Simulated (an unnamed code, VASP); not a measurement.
# Cross-check of BiClO between VASP and the unnamed code

Aim: how closely do two programs agree when they are given the same cell, functional and k mesh? The cell is taken from a series of VASP runs on this material, whose earlier steps may have relaxed, scaled or displaced it; both programs get it as it stands.

Calculated with the unnamed code; plane waves, with VASP 6.6.1 beside it; band structure at HSE06.

## 1. Starting point

Symmetry: P4/nmm, No. 129, tetragonal system. The conventional cell has a = 3.886 Å, b = 3.886 Å, c = 7.349 Å, α = 90.00°, β = 90.00°, γ = 90.00°. Bi has 4 O at 2.31 Å and 4 Cl at 3.06 Å nearest. Nearest to Cl lie 4 Bi at 3.06 Å. Nearest to O lie 4 Bi at 2.31 Å. Farther neighbours and most contacts between anions are not listed.

## 2. VASP: band structure, HSE06

The same path points are solved in both programs, so levels can be compared one by one.

Lines of VASP's logs that name or quote its potential files are left out.

The run reads the wave functions of an earlier VASP run, which isn't shown here.

Contents of INCAR:

```
SYSTEM = BiClO
PREC = Accurate
ENCUT = 460
EDIFF = 1E-06
NELM = 100
ISMEAR = 0
SIGMA = 0.03
LREAL = .FALSE.
ALGO = Normal
LHFCALC = .TRUE.
AEXX = 0.25
GGA = PE
HFSCREEN = 0.2
LASPH = .TRUE.
NBANDS = 34
PRECFOCK = Fast
LORBIT = 11
LWAVE = .FALSE.
LCHARG = .FALSE.
KPAR = 4
```

Contents of POSCAR:

```
BiClO
1.0
    3.8855100000      0.0000000000      0.0000000000
    0.0000000000      3.8855100000      0.0000000000
    0.0000000000      0.0000000000      7.3489000000
Bi Cl O
2 2 2
Direct
    0.0000000000      0.5000000000      0.6709600000
    0.5000000000      0.0000000000      0.3290400000
    0.5000000000      0.0000000000      0.8528000000
    0.0000000000      0.5000000000      0.1472000000
    0.5000000000      0.5000000000      0.5000000000
    0.0000000000      0.0000000000      0.5000000000
```

Contents of KPOINTS:

```
Automatic mesh
0
Gamma
4 4 2
0 0 0
```

Contents of KPOINTS_OPT:

```
Line mode
8
Line-mode
Reciprocal
  0.00000000   0.00000000   0.00000000 GAMMA
  0.00000000   0.50000000   0.00000000 X

  0.00000000   0.50000000   0.00000000 X
  0.50000000   0.50000000   0.00000000 M

  0.50000000   0.50000000   0.00000000 M
  0.00000000   0.00000000   0.00000000 GAMMA

  0.00000000   0.00000000   0.00000000 GAMMA
  0.00000000   0.00000000   0.50000000 Z

  0.00000000   0.00000000   0.50000000 Z
  0.00000000   0.50000000   0.50000000 R

  0.00000000   0.50000000   0.50000000 R
  0.50000000   0.50000000   0.50000000 A

  0.50000000   0.50000000   0.50000000 A
  0.00000000   0.00000000   0.50000000 Z

  0.00000000   0.50000000   0.00000000 X
  0.00000000   0.50000000   0.50000000 R

  0.50000000   0.50000000   0.00000000 M
  0.50000000   0.50000000   0.50000000 A
```

Potentials, in the order of the species: Bi_d, Cl and O (PBE family, release 64).

On the command line:

```
mpirun -np 4 vasp_std
```

Numbers of over 12 decimals in the logs are rounded to 6 here.

The log of the run:

```text
[banner, memory and clock lines left out]
running    4 mpi-ranks, on    1 nodes
 distrk:  each k-point on    1 cores,    4 groups
 distr:  one band on    1 cores,    1 groups

 POSCAR found type information on POSCAR BiClO
 POSCAR found :  3 types and       6 ions
 LDA part: xc-table for (Slater+PW92), standard interpolation
 found WAVECAR, reading the header
 POSCAR, INCAR and KPOINTS ok, starting setup
 FFT: planning ... GRIDC
 FFT: planning ... GRID_SOFT
 FFT: planning ... GRID
 reading WAVECAR
 the WAVECAR file was read successfully
 initial charge from wavefunction
 entering main loop
       N       E                     dE             d eps       ncg     rms          rms(c)
DAV:   1    -0.359810894737E+02   -0.35981E+02   -0.27048E+00   836   0.169E+01    0.272E+00
DAV:   2    -0.359703716442E+02    0.10718E-01   -0.33107E-01   902   0.356E+00    0.175E+00
DAV:   3    -0.359579427013E+02    0.12429E-01   -0.88899E-02  1030   0.190E+00    0.105E+00
DAV:   4    -0.359558022309E+02    0.21405E-02   -0.80518E-03   942   0.833E-01    0.628E-01
DAV:   5    -0.359553356350E+02    0.46660E-03   -0.48425E-03  1110   0.526E-01    0.400E-01
DAV:   6    -0.359551248728E+02    0.21076E-03   -0.26912E-04   902   0.144E-01    0.243E-01
DAV:   7    -0.359550410399E+02    0.83833E-04   -0.19183E-04   902   0.996E-02    0.130E-01
DAV:   8    -0.359550292748E+02    0.11765E-04   -0.37841E-05   944   0.432E-02    0.700E-02
DAV:   9    -0.359550229406E+02    0.63342E-05   -0.10522E-05   886   0.296E-02    0.380E-02
DAV:  10    -0.359550227913E+02    0.14926E-06   -0.40941E-06   762   0.139E-02
   1 F= -.35955023E+02 E0= -.35955023E+02  d E =-.314509E-17
 Start KPOINTS_OPT (optional k-point list driver)
k-point batch [1-12\72]
       N       E                     dE             ncg
DAV:   1     0.358678993332E+04   -0.78085E+04      824
DAV:   2    -0.415700203044E+04   -0.77438E+04      872
DAV:   3    -0.548397150176E+04   -0.13270E+04      920
DAV:   4    -0.559816907880E+04   -0.11420E+03      974
DAV:   5    -0.560283615061E+04   -0.46671E+01     1090
DAV:   6    -0.560295527971E+04   -0.11913E+00     1052
DAV:   7    -0.560295919933E+04   -0.39196E-02     1158
DAV:   8    -0.560295936030E+04   -0.16096E-03     1002
DAV:   9    -0.560295936424E+04   -0.39477E-05      674
DAV:  10    -0.560295936439E+04   -0.14890E-06      652
[...]
k-point batch [61-72\72]
       N       E                     dE             ncg
DAV:   1     0.331809357325E+04   -0.18131E+05      824
DAV:   2    -0.438181891007E+04   -0.76999E+04      888
DAV:   3    -0.559248108778E+04   -0.12107E+04      996
DAV:   4    -0.567641779115E+04   -0.83937E+02      934
DAV:   5    -0.567930981765E+04   -0.28920E+01     1060
DAV:   6    -0.567939051004E+04   -0.80692E-01     1100
DAV:   7    -0.567939238842E+04   -0.18784E-02     1098
DAV:   8    -0.567939243909E+04   -0.50673E-04     1064
DAV:   9    -0.567939243991E+04   -0.81751E-06      658
```

OUTCAR, selected parts (step 2):

```text
ion  position               nearest neighbor table
   1  0.000  0.500  0.671-   5 2.31   6 2.31   6 2.31   5 2.31   3 3.06   3 3.06   3 3.06   3 3.06
                             2 3.72   2 3.72   2 3.72   2 3.72
   2  0.500  0.000  0.329-   5 2.31   6 2.31   5 2.31   6 2.31   4 3.06   4 3.06   4 3.06   4 3.06
                             1 3.72   1 3.72   1 3.72   1 3.72
   3  0.500  0.000  0.853-   1 3.06   1 3.06   1 3.06   1 3.06
   4  0.000  0.500  0.147-   2 3.06   2 3.06   2 3.06   2 3.06
   5  0.500  0.500  0.500-   1 2.31   2 2.31   2 2.31   1 2.31
   6  0.000  0.000  0.500-   1 2.31   2 2.31   1 2.31   2 2.31

  LATTYP: Found a simple tetragonal cell.
 ALAT       =     3.8855100000
 C/A-ratio  =     1.8913604649

 Subroutine GETGRP returns: Found 16 space group operations
 (whereof  8 operations were pure point group operations)

The static configuration has the point symmetry D_2d.
 The point group associated with its full space group is D_4h.

 Found     12 irreducible k-points:

   k-points           NKPTS =     12   k-points in BZ     NKDIM =     32   number of bands    NBANDS=     34

   dimension x,y,z NGX =    28 NGY =   28 NGZ =   54
   dimension x,y,z NGXF=    56 NGYF=   56 NGZF=  108

   ENCUT  =  460.0 eV  33.81 Ry    5.81 a.u.   6.79  6.79 12.85*2*pi/ulx,y,z

   NELECT =      56.0000    total number of electrons

 k-points in reciprocal lattice and weights: Automatic mesh
   0.00000000  0.00000000  0.00000000       0.031
   0.25000000  0.00000000  0.00000000       0.125
   0.50000000  0.00000000  0.00000000       0.062
   0.25000000  0.25000000  0.00000000       0.125
   0.50000000  0.25000000  0.00000000       0.125
   0.50000000  0.50000000  0.00000000       0.031
   0.00000000  0.00000000  0.50000000       0.031
   0.25000000  0.00000000  0.50000000       0.125
   0.50000000  0.00000000  0.50000000       0.062
   0.25000000  0.25000000  0.50000000       0.125
   0.50000000  0.25000000  0.50000000       0.125
   0.50000000  0.50000000  0.50000000       0.031

  exchange ACFDT corr.  =         0.00000000  see jH, gK, PRB 81, 115126

 average (electrostatic) potential at core
       1 -99.1912       2 -99.1912       3 -85.0122       4 -85.0122       5 -62.9972
       6 -62.9972

 E-fermi :   4.1576

 k-point     1 :       0.0000    0.0000    0.0000
  band No.  band energies     occupation
    ...
     24       2.3433      2.00000
     25       2.7589      2.00000
     26       2.7589      2.00000
     27       2.8804      2.00000
     28       3.2399      2.00000
     29       8.2334      0.00000
     30       8.9366      0.00000
     31      10.6055      0.00000
     32      10.6055      0.00000
     33      12.5111      0.00000
    ...

 k-point     2 :       0.2500    0.0000    0.0000
  band No.  band energies     occupation
    ...
     24       2.5108      2.00000
     25       2.8021      2.00000
     26       3.3003      2.00000
     27       3.6677      2.00000
     28       3.6681      2.00000
     29       9.5483      0.00000
     30       9.9331      0.00000
     31      10.0644      0.00000
     32      10.2814      0.00000
     33      10.9727      0.00000
    ...

 k-point     3 :       0.5000    0.0000    0.0000
  band No.  band energies     occupation
    ...
     24       2.7993      2.00000
     25       2.8858      2.00000
     26       2.8858      2.00000
     27       3.9822      2.00000
     28       3.9822      2.00000
     29       9.7980      0.00000
     30       9.7980      0.00000
     31      10.4819      0.00000
     32      10.4819      0.00000
     33      11.2334      0.00000
    ...

  energy-cutoff  :      460.00
  volume of cell :      110.95
      direct lattice vectors                 reciprocal lattice vectors
     3.885510000  0.000000000  0.000000000     0.257366472  0.000000000  0.000000000
     0.000000000  3.885510000  0.000000000     0.000000000  0.257366472  0.000000000
     0.000000000  0.000000000  7.348900000     0.000000000  0.000000000  0.136074787

 POSITION                                       TOTAL-FORCE (eV/Angst)
 -----------------------------------------------------------------------------------
      0.00000      1.94276      4.93082         0.000000      0.000000     -0.184253
      1.94276      0.00000      2.41808        -0.000000      0.000000      0.184253
      1.94276      0.00000      6.26714         0.000000      0.000000     -0.082381
      0.00000      1.94276      1.08176         0.000000      0.000000      0.082381
      1.94276      1.94276      3.67445         0.000000      0.000000      0.000000
      0.00000      0.00000      3.67445         0.000000     -0.000000      0.000000
 -----------------------------------------------------------------------------------
    total drift:                                0.000003      0.000003      0.000001

  FREE ENERGIE OF THE ION-ELECTRON SYSTEM (eV)
  ---------------------------------------------------
  free  energy   TOTEN  =       -35.9550227913 eV

  energy  without entropy=      -35.9550227913  energy(sigma->0) =      -35.95502279

 total charge
# of ion       s       p       d       tot
------------------------------------------
    1        1.702   0.779  10.018  12.500
    2        1.702   0.779  10.018  12.500
    3        1.595   3.552   0.000   5.147
    4        1.595   3.552   0.000   5.147
    5        1.585   3.459   0.000   5.044
    6        1.585   3.459   0.000   5.044
--------------------------------------------------
tot          9.765  15.579  20.037  45.381

[... 3 further parts left out ...]
```

The k-mesh is coarse for exact exchange; levels may shift by about 0.1 eV on a finer one.

(Continued in part 2 of 2.)

[Lines on the potential files, build, host, timing and source positions are cut from VASP's logs without a mark.]

[Logs are printed without paths, hosts, clocks, repeated set-up lines and the standing remarks that a program may print on its own settings, such as how far it seeks lower states.]

[Hosts, paths, dates, database ids (printed as entryN), source tags and the programs' standing remarks are cut or masked in the printed files.]
